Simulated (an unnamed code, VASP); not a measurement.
# Be2C: VASP beside the unnamed code, part 2 of 2

One calculation is typed for both programs; each brings its own data sets and cutoff. How far apart do they land? The cell is taken from a series of VASP runs on this material, whose earlier steps may have relaxed, scaled or displaced it; both programs get it as it stands.

VASP 6.6.1 and the unnamed code.

So far: The structure; VASP: zone-centre phonons, LDA.

## 2. VASP: zone-centre phonons, LDA (continued)

Level of this step: LDA; plane waves and PAW (Be, C) (VASP).

Numbers of over 12 decimals in the logs are rounded to 6 here.

Parts of OUTCAR (step 2):

```text
ion  position               nearest neighbor table
   1  0.250  0.250  0.250-   3 1.87   3 1.87   3 1.87   3 1.87   2 2.17   2 2.17   2 2.17   2 2.17
                             2 2.17   2 2.17
   2  0.750  0.750  0.750-   3 1.87   3 1.87   3 1.87   3 1.87   1 2.17   1 2.17   1 2.17   1 2.17
                             1 2.17   1 2.17
   3  0.000  0.000  0.000-   2 1.87   2 1.87   2 1.87   1 1.87   2 1.87   1 1.87   1 1.87   1 1.87

  LATTYP: Found a face centered cubic cell.
 ALAT       =     4.3300000000

 Subroutine GETGRP returns: Found 48 space group operations
 (whereof 48 operations were pure point group operations)

The static configuration has the point symmetry O_h .

 Found    145 irreducible k-points:

   k-points           NKPTS =    145   k-points in BZ     NKDIM =    145   number of bands    NBANDS=     10

   dimension x,y,z NGX =    24 NGY =   24 NGZ =   24
   dimension x,y,z NGXF=    48 NGYF=   48 NGZF=   48

   ENCUT  =  520.0 eV  38.22 Ry    6.18 a.u.   5.69  5.69  5.69*2*pi/ulx,y,z

   NELECT =       8.0000    total number of electrons

 k-points in reciprocal lattice and weights: Automatic mesh
   0.00000000  0.00000000  0.00000000       0.000
   0.06250000  0.00000000  0.00000000       0.002
   0.12500000  0.00000000  0.00000000       0.002
   0.18750000  0.00000000  0.00000000       0.002
   0.25000000  0.00000000  0.00000000       0.002
   0.31250000  0.00000000  0.00000000       0.002
   0.37500000  0.00000000  0.00000000       0.002
   0.43750000  0.00000000  0.00000000       0.002
   0.50000000  0.00000000  0.00000000       0.001
[...]
-0.31250000  0.50000000  0.18750000       0.003
  -0.25000000  0.50000000  0.25000000       0.001

 average (electrostatic) potential at core
       1 -29.1996       2 -29.1996       3 -50.4326

  Total       -1.0230095     -1.0230095     -1.0230095      0.0000000      0.0000000     -0.0000000
  in kB      -80.7581887    -80.7581887    -80.7581887      0.0000000      0.0000000     -0.0000000
  external PRESSURE =     -80.7581887 kB  Pullay stress =       0.0000000 kB

  energy-cutoff  :      520.00
  volume of cell :       20.30
      direct lattice vectors                 reciprocal lattice vectors
     0.000000000  2.165000000  2.165000000    -0.230946882  0.230946882  0.230946882
     2.165000000  0.000000000  2.165000000     0.230946882 -0.230946882  0.230946882
     2.165000000  2.165000000  0.000000000     0.230946882  0.230946882 -0.230946882

 POSITION                                       TOTAL-FORCE (eV/Angst)
 -----------------------------------------------------------------------------------
      1.08250      1.08250      1.08250         0.000000      0.000000      0.000000
      3.24750      3.24750      3.24750        -0.000000     -0.000000     -0.000000
      0.00000      0.00000      0.00000         0.000000      0.000000      0.000000
 -----------------------------------------------------------------------------------
    total drift:                               -0.000000     -0.000000      0.000000

 MACROSCOPIC STATIC DIELECTRIC TENSOR (including local field effects in DFT)
 ------------------------------------------------------
           6.945873    -0.000000    -0.000000
           0.000000     6.945873     0.000000
          -0.000000     0.000000     6.945873
 ------------------------------------------------------

 PIEZOELECTRIC TENSOR (including local field effects)  for field in x, y, z        (C/m^2)
          XX          YY          ZZ          XY          YZ          ZX
  --------------------------------------------------------------------------------
  x     0.00000     0.00000     0.00000     0.00000     0.00000     0.00000
  y     0.00000     0.00000     0.00000     0.00000     0.00000     0.00000
  z     0.00000     0.00000     0.00000     0.00000     0.00000     0.00000

 BORN EFFECTIVE CHARGES (including local field effects) (in |e|, cummulative output)
 ---------------------------------------------------------------------------------
 ion    1
    1     1.53963     0.00000     0.00000
    2    -0.00000     1.53963     0.00000
    3    -0.00000     0.00000     1.53963
 ion    2
    1     1.53963     0.00000     0.00000
    2    -0.00000     1.53963    -0.00000
    3     0.00000     0.00000     1.53963
 ion    3
    1    -3.07927     0.00000    -0.00000
    2     0.00000    -3.07927    -0.00000
    3     0.00000     0.00000    -3.07927

 Eigenvectors and eigenvalues of the dynamical matrix
 ----------------------------------------------------

   1 f  =   20.558965 THz   129.175789 2PiTHz  685.773269 cm-1    85.025011 meV
             X         Y         Z           dx          dy          dz
      1.082500  1.082500  1.082500     0.707107    0.000000   -0.000000
      3.247500  3.247500  3.247500    -0.707107   -0.000000    0.000000
      0.000000  0.000000  0.000000    -0.000000   -0.000000    0.000000

   2 f  =   20.558965 THz   129.175789 2PiTHz  685.773269 cm-1    85.025011 meV
             X         Y         Z           dx          dy          dz
      1.082500  1.082500  1.082500     0.000000   -0.707107    0.000000
      3.247500  3.247500  3.247500    -0.000000    0.707107   -0.000000
      0.000000  0.000000  0.000000    -0.000000    0.000000    0.000000

   3 f  =   20.558965 THz   129.175789 2PiTHz  685.773269 cm-1    85.025011 meV
             X         Y         Z           dx          dy          dz
      1.082500  1.082500  1.082500     0.000000   -0.000000   -0.707107
      3.247500  3.247500  3.247500     0.000000    0.000000    0.707107
      0.000000  0.000000  0.000000    -0.000000    0.000000   -0.000000

   4 f  =   18.660020 THz   117.244363 2PiTHz  622.431267 cm-1    77.171607 meV
             X         Y         Z           dx          dy          dz
      1.082500  1.082500  1.082500     0.425694    0.136846    0.006634
      3.247500  3.247500  3.247500     0.425694    0.136846    0.006634
      0.000000  0.000000  0.000000    -0.737366   -0.237037   -0.011492

   5 f  =   18.660020 THz   117.244363 2PiTHz  622.431267 cm-1    77.171607 meV
             X         Y         Z           dx          dy          dz
      1.082500  1.082500  1.082500    -0.001081    0.025009   -0.446497
      3.247500  3.247500  3.247500    -0.001081    0.025009   -0.446497
      0.000000  0.000000  0.000000     0.001873   -0.043320    0.773400

   6 f  =   18.660020 THz   117.244363 2PiTHz  622.431267 cm-1    77.171607 meV
             X         Y         Z           dx          dy          dz
      1.082500  1.082500  1.082500     0.137002   -0.425011   -0.024138
      3.247500  3.247500  3.247500     0.137002   -0.425011   -0.024138
      0.000000  0.000000  0.000000    -0.237308    0.736182    0.041810

   7 f/i=    0.001882 THz     0.011827 2PiTHz    0.062788 cm-1     0.007785 meV
             X         Y         Z           dx          dy          dz
      1.082500  1.082500  1.082500    -0.546461   -0.036950   -0.005359
      3.247500  3.247500  3.247500    -0.546461   -0.036950   -0.005359
      0.000000  0.000000  0.000000    -0.630963   -0.042663   -0.006188

   8 f/i=    0.001882 THz     0.011827 2PiTHz    0.062788 cm-1     0.007785 meV
             X         Y         Z           dx          dy          dz
      1.082500  1.082500  1.082500     0.006722   -0.020027   -0.547328
      3.247500  3.247500  3.247500     0.006722   -0.020027   -0.547328
      0.000000  0.000000  0.000000     0.007761   -0.023124   -0.631963

   9 f/i=    0.001882 THz     0.011827 2PiTHz    0.062788 cm-1     0.007785 meV
             X         Y         Z           dx          dy          dz
      1.082500  1.082500  1.082500     0.036726   -0.546120    0.020434
      3.247500  3.247500  3.247500     0.036726   -0.546120    0.020434
      0.000000  0.000000  0.000000     0.042405   -0.630569    0.023593

 MACROSCOPIC STATIC DIELECTRIC TENSOR IONIC CONTRIBUTION
 ------------------------------------------------------
           8.232351    -0.000000     0.000000
          -0.000000     8.232351    -0.000000
           0.000000    -0.000000     8.232351
 ------------------------------------------------------

 ELASTIC MODULI CONTR FROM IONIC RELAXATION (kBar)
 Direction    XX          YY          ZZ          XY          YZ          ZX
 --------------------------------------------------------------------------------
 XX          -0.0000     -0.0000     -0.0000      0.0000      0.0000      0.0000
 YY          -0.0000     -0.0000     -0.0000      0.0000      0.0000      0.0000
 ZZ          -0.0000     -0.0000     -0.0000      0.0000      0.0000      0.0000
 XY           0.0000      0.0000      0.0000    -56.8332      0.0000     -0.0000
 YZ           0.0000      0.0000      0.0000      0.0000    -56.8332      0.0000
 ZX           0.0000      0.0000      0.0000     -0.0000      0.0000    -56.8332
 --------------------------------------------------------------------------------

 PIEZOELECTRIC TENSOR IONIC CONTR  for field in x, y, z        (C/m^2)
          XX          YY          ZZ          XY          YZ          ZX
  --------------------------------------------------------------------------------
  x    -0.00000    -0.00000    -0.00000    -0.00000     0.00000    -0.00000
  y    -0.00000    -0.00000    -0.00000     0.00000     0.00000     0.00000
  z    -0.00000    -0.00000    -0.00000     0.00000    -0.00000    -0.00000
```

## 3. The unnamed code: zone-centre phonons, LDA

The unnamed code runs on its default PAW (the set named soft_2) files.

The same cell, functional (in two slightly different forms) and mesh now go to the unnamed code, which takes its cutoff from its data sets.

input.yaml reads:

```yaml
crystal:
  lattice:
    - [0.0, 2.165, 2.165]
    - [2.165, 0.0, 2.165]
    - [2.165, 2.165, 0.0]
  atoms:
    - { symbol: Be, position: [0.25, 0.25, 0.25] }
    - { symbol: Be, position: [0.75, 0.75, 0.75] }
    - { symbol: C, position: [0.0, 0.0, 0.0] }
hamiltonian:
  xc: lda
  pseudopotentials: { kind: paw }
kpoints:
  mp_grid: { grid: [16, 16, 16] }
scf:
  occupations: { method: fixed }
phonons:
  method: dfpt
  qpoints: [[0, 0, 0]]
  dielectric: true
  rigid_motions: translations
```

Command:

```bash
$ dft run input.yaml --threads 4 --pin off --max-ram 9216MiB --backend cpu --events-out ev --progress --plain --runs-dir out
```

What it wrote:

```text
Engine: dft, x86_64-unknown-linux-gnu
Pseudopotentials: kind: paw
Pseudopotential: Be, paw, valence charge 2, recommended cutoff 420 eV (normal), Be.paw
Pseudopotential: C, paw, valence charge 4, recommended cutoff 420 eV (normal), C.paw
Functional definition: SPW92
  exchange = slater_x
  correlation = pw_c
Crystal: 3 atoms, lattice volume = 20.296 Å³
Basis set: ecut = 420 eV, 411 PW (Γ), exchange–correlation on 48×48×48 points (8 copies of the dense FFT grid, shifted against one another)
Bands: 8, of which v1, the nominal top of the filled ones, is band 4 counted from 1 (3 counted from 0)
Symmetry: 48 space group operations
k-points: 621 of 4096 (irreducible under 4 space group operations, time reversal used)
Non-local potential: Be, projectors of the file, l = 0: 2, l = 1: 2, l = 2: 1
Non-local potential: C, projectors of the file, l = 0: 2, l = 1: 2, l = 2: 1
PAW form: soft (Blöchl's): semilocal exchange-correlation on the pseudo side does not see the compensation charge
PAW frozen core: Be, regenerated for the run's functional, and the local potential with it (the file was generated under x = pbe(κ = 0.804, μ = 0.219515), c = pbe(β = 0.066725))
PAW frozen core: C, regenerated for the run's functional, and the local potential with it (the file was generated under x = pbe(κ = 0.804, μ = 0.219515), c = pbe(β = 0.066725))
PAW one-centre angular grid: Be, 110 points (default); XC on 64 Gauss nodes
PAW one-centre angular grid: C, 110 points (default); XC on 64 Gauss nodes
Initial density: superposition of atomic densities (neutral atoms: chi_scale 0, normalization atom), corrected by the library's trained network
Initial wavefunctions: pseudopotential atomic-orbital guess
Functional: x = slater, c = lda
SCF iter   1: F=—  HF=-420.334287 eV  |F-HF|=—  |Δ(HF+E_count)|=         —  Δρ=4.48e-3  dr2=2.50e-3  ethr=1.77e-3  ⟨swp⟩=4.5  Hψ=33777  notcnv=0  defer=758
preconditioner: auto → none  [insulator: Δε(μ)=1.161 eV  Ē_g=13.787 eV  n_scr=0 (ndim 8)  ℏωp=23.3 eV  f_vac=0.000  ε∞_Penn≈3.9]
SCF iter   2: F=—  HF=-420.333274 eV  |F-HF|=—  |Δ(HF+E_count)|=   1.01e-3  Δρ=2.24e-3  dr2=3.82e-4  ethr=3.13e-5  ⟨swp⟩=2.0  Hψ=11005  notcnv=0  defer=1228
SCF iter   3: F=—  HF=-420.333077 eV  |F-HF|=—  |Δ(HF+E_count)|=   1.96e-4  Δρ=6.20e-4  dr2=6.96e-5  ethr=4.78e-6  ⟨swp⟩=2.9  Hψ=8043  notcnv=0  defer=1207
SCF iter   4: F=—  HF=-420.333048 eV  |F-HF|=—  |Δ(HF+E_count)|=   2.97e-5  Δρ=2.50e-5  dr2=7.89e-8  ethr=8.70e-7  ⟨swp⟩=2.4  Hψ=6984  notcnv=0  defer=1
SCF iter   5: F=—  HF=-420.333048 eV  |F-HF|=—  |Δ(HF+E_count)|=   3.75e-7  Δρ=6.65e-6  dr2=7.35e-9  ethr=9.86e-10  ⟨swp⟩=2.0  Hψ=7203  notcnv=0
SCF iter   6: F=—  HF=-420.333048 eV  |F-HF|=—  |Δ(HF+E_count)|=   2.78e-9  Δρ=9.04e-7  dr2=1.31e-10  ethr=9.18e-11  ⟨swp⟩=2.5  Hψ=7021  notcnv=0
SCF iter   7: F=-420.333048 eV  HF=-420.333048 eV  |F-HF|=1.14e-13  |Δ(HF+E_count)|=  3.47e-11  Δρ=4.01e-8  dr2=1.69e-13  ethr=1.25e-12  ⟨swp⟩=5.8  Hψ=23338  notcnv=0
SCF 1 converged in 7 iterations: F = -420.333048 eV  dr2 = 1.69e-13
  greatest PAW one-centre occupation: 0.614 electrons in one spin orbital (limit 2), on the C atom at site 2 (counted from 0), in its partial waves of l = 0
DFPT response loops at Γ: preconditioner auto → none (the input reference at scf.mixing.eps_inf says where Resta's filter doesn't serve); β = 0.50; Broyden in place of MSR1
SCF converged after 7 iterations
Free energy (F): -420.333048 eV
Harris-Foulkes:  -420.333048 eV  (|F-HF|=1.14e-13)
Internal energy: -420.333048 eV  (E = F + TS)
E sigma→0 (E₀):  -420.333048 eV
Fermi energy:    9.355016 eV
--- Per-component energies (eV) ---
  E_band       = 23.776490
  E_kinetic    = 135.629488
  E_local      = -89.224885  (includes V_loc(G=0)·N_el)
  E_nonlocal   = 36.770255
  E_hartree    = 27.310681
  E_xc         = -88.765505
  E_vxc        = -103.353238  (∫ρ·V_xc dr)
  E_paw        = -202.044113  (= ΣΔE_a)
  E_vpaw       = -10.666505  (= ΣTr[D̂ρ^β])
  E_aug_tail   = 0.000009  (compensation charges beyond the density's cutoff)
  E_ewald      = -240.132385
  E_core_change = 0.123407  (= ΣΔE_core)
  E_smearing   = -0.000000  (= −TS)
  E_closure    = -0.000000  (closes the sum)
  Σ components = -420.333048   (vs F -420.333048, Δ=0.00e0)
--- Band table (eV; the first three rows and the last of 621) ---
  k-point 0: bands = ["-5.5069", "9.3550", "9.3550", "9.3550", "13.3844", "13.3844", "13.3844", "16.2031"]
  k-point 1: bands = ["-5.4451", "8.7652", "9.2239", "9.2239", "13.5739", "13.5739", "13.7976", "16.3349"]
  k-point 2: bands = ["-5.2603", "7.4884", "8.9073", "8.9073", "14.0276", "14.0276", "14.5234", "16.7299"]
  k-point 620: bands = ["-1.5776", "3.0827", "3.4967", "3.4967", "15.0345", "17.4652", "18.8561", "18.8561"]
--- Phonons (Γ-DFPT): 2 representative perturbations + reference, on 621 of 4096 k-points (Σ response iterations 5) ---
  k mesh reduced under 4 symmetry operations, with k and −k counted as one. Each operation leaves every solved perturbation unchanged. A smaller set is not considered because the run solves the response to a homogeneous field
  ASR residual: 2.680e-5 → 0.000e0 eV/Å²; symmetrization residual: 2.852e-7 eV/Å²
  ASR residual per site (eV/Å²): 5.67e-6 5.67e-6 2.68e-5
  Γ frequencies (cm⁻¹): 0.00 0.00 0.00 623.51 623.51 623.51 685.75 685.75 685.75
  ε∞ (high-frequency dielectric tensor):
        6.938743    -0.000000     0.000000
       -0.000000     6.938743     0.000000
        0.000000     0.000000     6.938743
  ε⁰ (static dielectric tensor: ions relaxed, cell fixed):
       15.144066    -0.000000     0.000000
       -0.000000    15.144066    -0.000000
        0.000000    -0.000000    15.144066
  ε⁰ − ε∞ (ionic part):
        8.205323    -0.000000     0.000000
       -0.000000     8.205323    -0.000000
        0.000000    -0.000000     8.205323
  softest optical mode at Γ: 623.51 cm⁻¹; the repairs (sum rule, projections) moved no ω² at Γ by more than (0.83 cm⁻¹)²
  Born effective charges Z* (e; rows j = field, columns β = displacement):
    site 0:
         1.53976    0.00000    0.00000
        -0.00000    1.53976    0.00000
        -0.00000   -0.00000    1.53976
    site 1:
         1.53976    0.00000    0.00000
        -0.00000    1.53976   -0.00000
        -0.00000   -0.00000    1.53976
    site 2:
        -3.07951   -0.00000   -0.00000
         0.00000   -3.07951    0.00000
         0.00000    0.00000   -3.07951
  Z* charge neutrality: 8.244e-6 e pre-enforcement
  k-mesh period / interband length: 49.0 Å / 2.29 Å = 21.43 at k = (0.0000, 0.0000, 0.0000), direct gap 4.029 eV — 14 or more, which is no proof of convergence
  optical modes at Γ without the LO–TO term, one row a degenerate level:
      ω (cm⁻¹)  modes    IR ((D/Å)²/amu)
        623.51      3            91.0628
        685.75      3             0.0000
  optical modes at Γ + LO–TO along q̂ = [1.0000, 0.0000, 0.0000]:
      ω (cm⁻¹)  modes    IR ((D/Å)²/amu)
        623.51      2            60.7085
        685.75      3             0.0000
        921.13      1            30.3543
  optical modes at Γ + LO–TO along q̂ = [0.0000, 1.0000, 0.0000]:
      ω (cm⁻¹)  modes    IR ((D/Å)²/amu)
        623.51      2            60.7085
        685.75      3             0.0000
        921.13      1            30.3543
  optical modes at Γ + LO–TO along q̂ = [0.0000, 0.0000, 1.0000]:
      ω (cm⁻¹)  modes    IR ((D/Å)²/amu)
        623.51      2            60.7085
        685.75      3             0.0000
        921.13      1            30.3543
--- Phonons (arbitrary-q DFPT): 1 explicit q-point ---
  q = [0, 0, 0] (of the zone-centre solve; hermiticity 4.81e-8, symmetrization 3.44e-9): -0.00 -0.00 -0.00 623.51 623.51 623.51 685.75 685.75 685.75
  sum rule: each row above includes the acoustic sum rule's correction from the zone centre's row sums; it moved no ω² by more than (0.78 cm⁻¹)²
```

It took 6.2 s on 4 threads of Intel Xeon 6975P-C (Granite Rapids), shared host; peak memory 0.74 GiB; 22 s of CPU time.

In the SCF lines HF is the Harris–Foulkes energy and dr2 the Hartree energy of the density residual, in eV; the loop may stop once dr2 is under the threshold and the program's other checks hold. Hψ counts applications of the Hamiltonian.

## 4. Differences

Known differences besides the potentials themselves: the two LDA forms differ slightly; the cutoff is 420 eV in the unnamed code and 520 eV in VASP; VASP's log shows a relativistic correction to its local exchange, the unnamed code's none. Total energies have different zeros and are not compared.

Compared:

| quantity | unnamed code | VASP | difference |
| --- | --- | --- | --- |
| ε∞ xx | 6.94 | 6.95 | -0.10 % |
| ε∞ yy | 6.94 | 6.95 | -0.10 % |
| ε∞ zz | 6.94 | 6.95 | -0.10 % |
| Born charge of Be1 (mean of the diagonal) (e) | 1.54 | 1.54 | 0.00 |
| Born charge of C3 (mean of the diagonal) (e) | -3.08 | -3.08 | 0.00 |
| optical mode 1 to 3 (cm⁻¹) | 623.5 | 622.4 | +0.17 % |
| optical mode 4 to 6 (cm⁻¹) | 685.8 | 685.8 | +0.00 % |

Modes are paired by rising frequency and degeneracy, not by their patterns, so a pair may still set unlike modes beside each other.

## 5. Outcome

* r.m.s. difference of the optical zone-centre modes, each program's sorted by frequency (zone-centre phonons, LDA): 0.76 cm⁻¹

What this shows: The r.m.s. difference of the optical zone-centre modes, each program's sorted by frequency is 0.76 cm⁻¹ (zone-centre phonons, LDA). How closely two codes agree says nothing of how well the functional describes the real material.

[Lines on the potential files, build, host, timing and source positions are cut from VASP's logs without a mark.]

[Logs are printed without paths, hosts, clocks, repeated set-up lines and the standing remarks that a program may print on its own settings, such as how far it seeks lower states.]

[Hosts, paths, dates, database ids (printed as entryN), source tags and the programs' standing remarks are cut or masked in the printed files.]
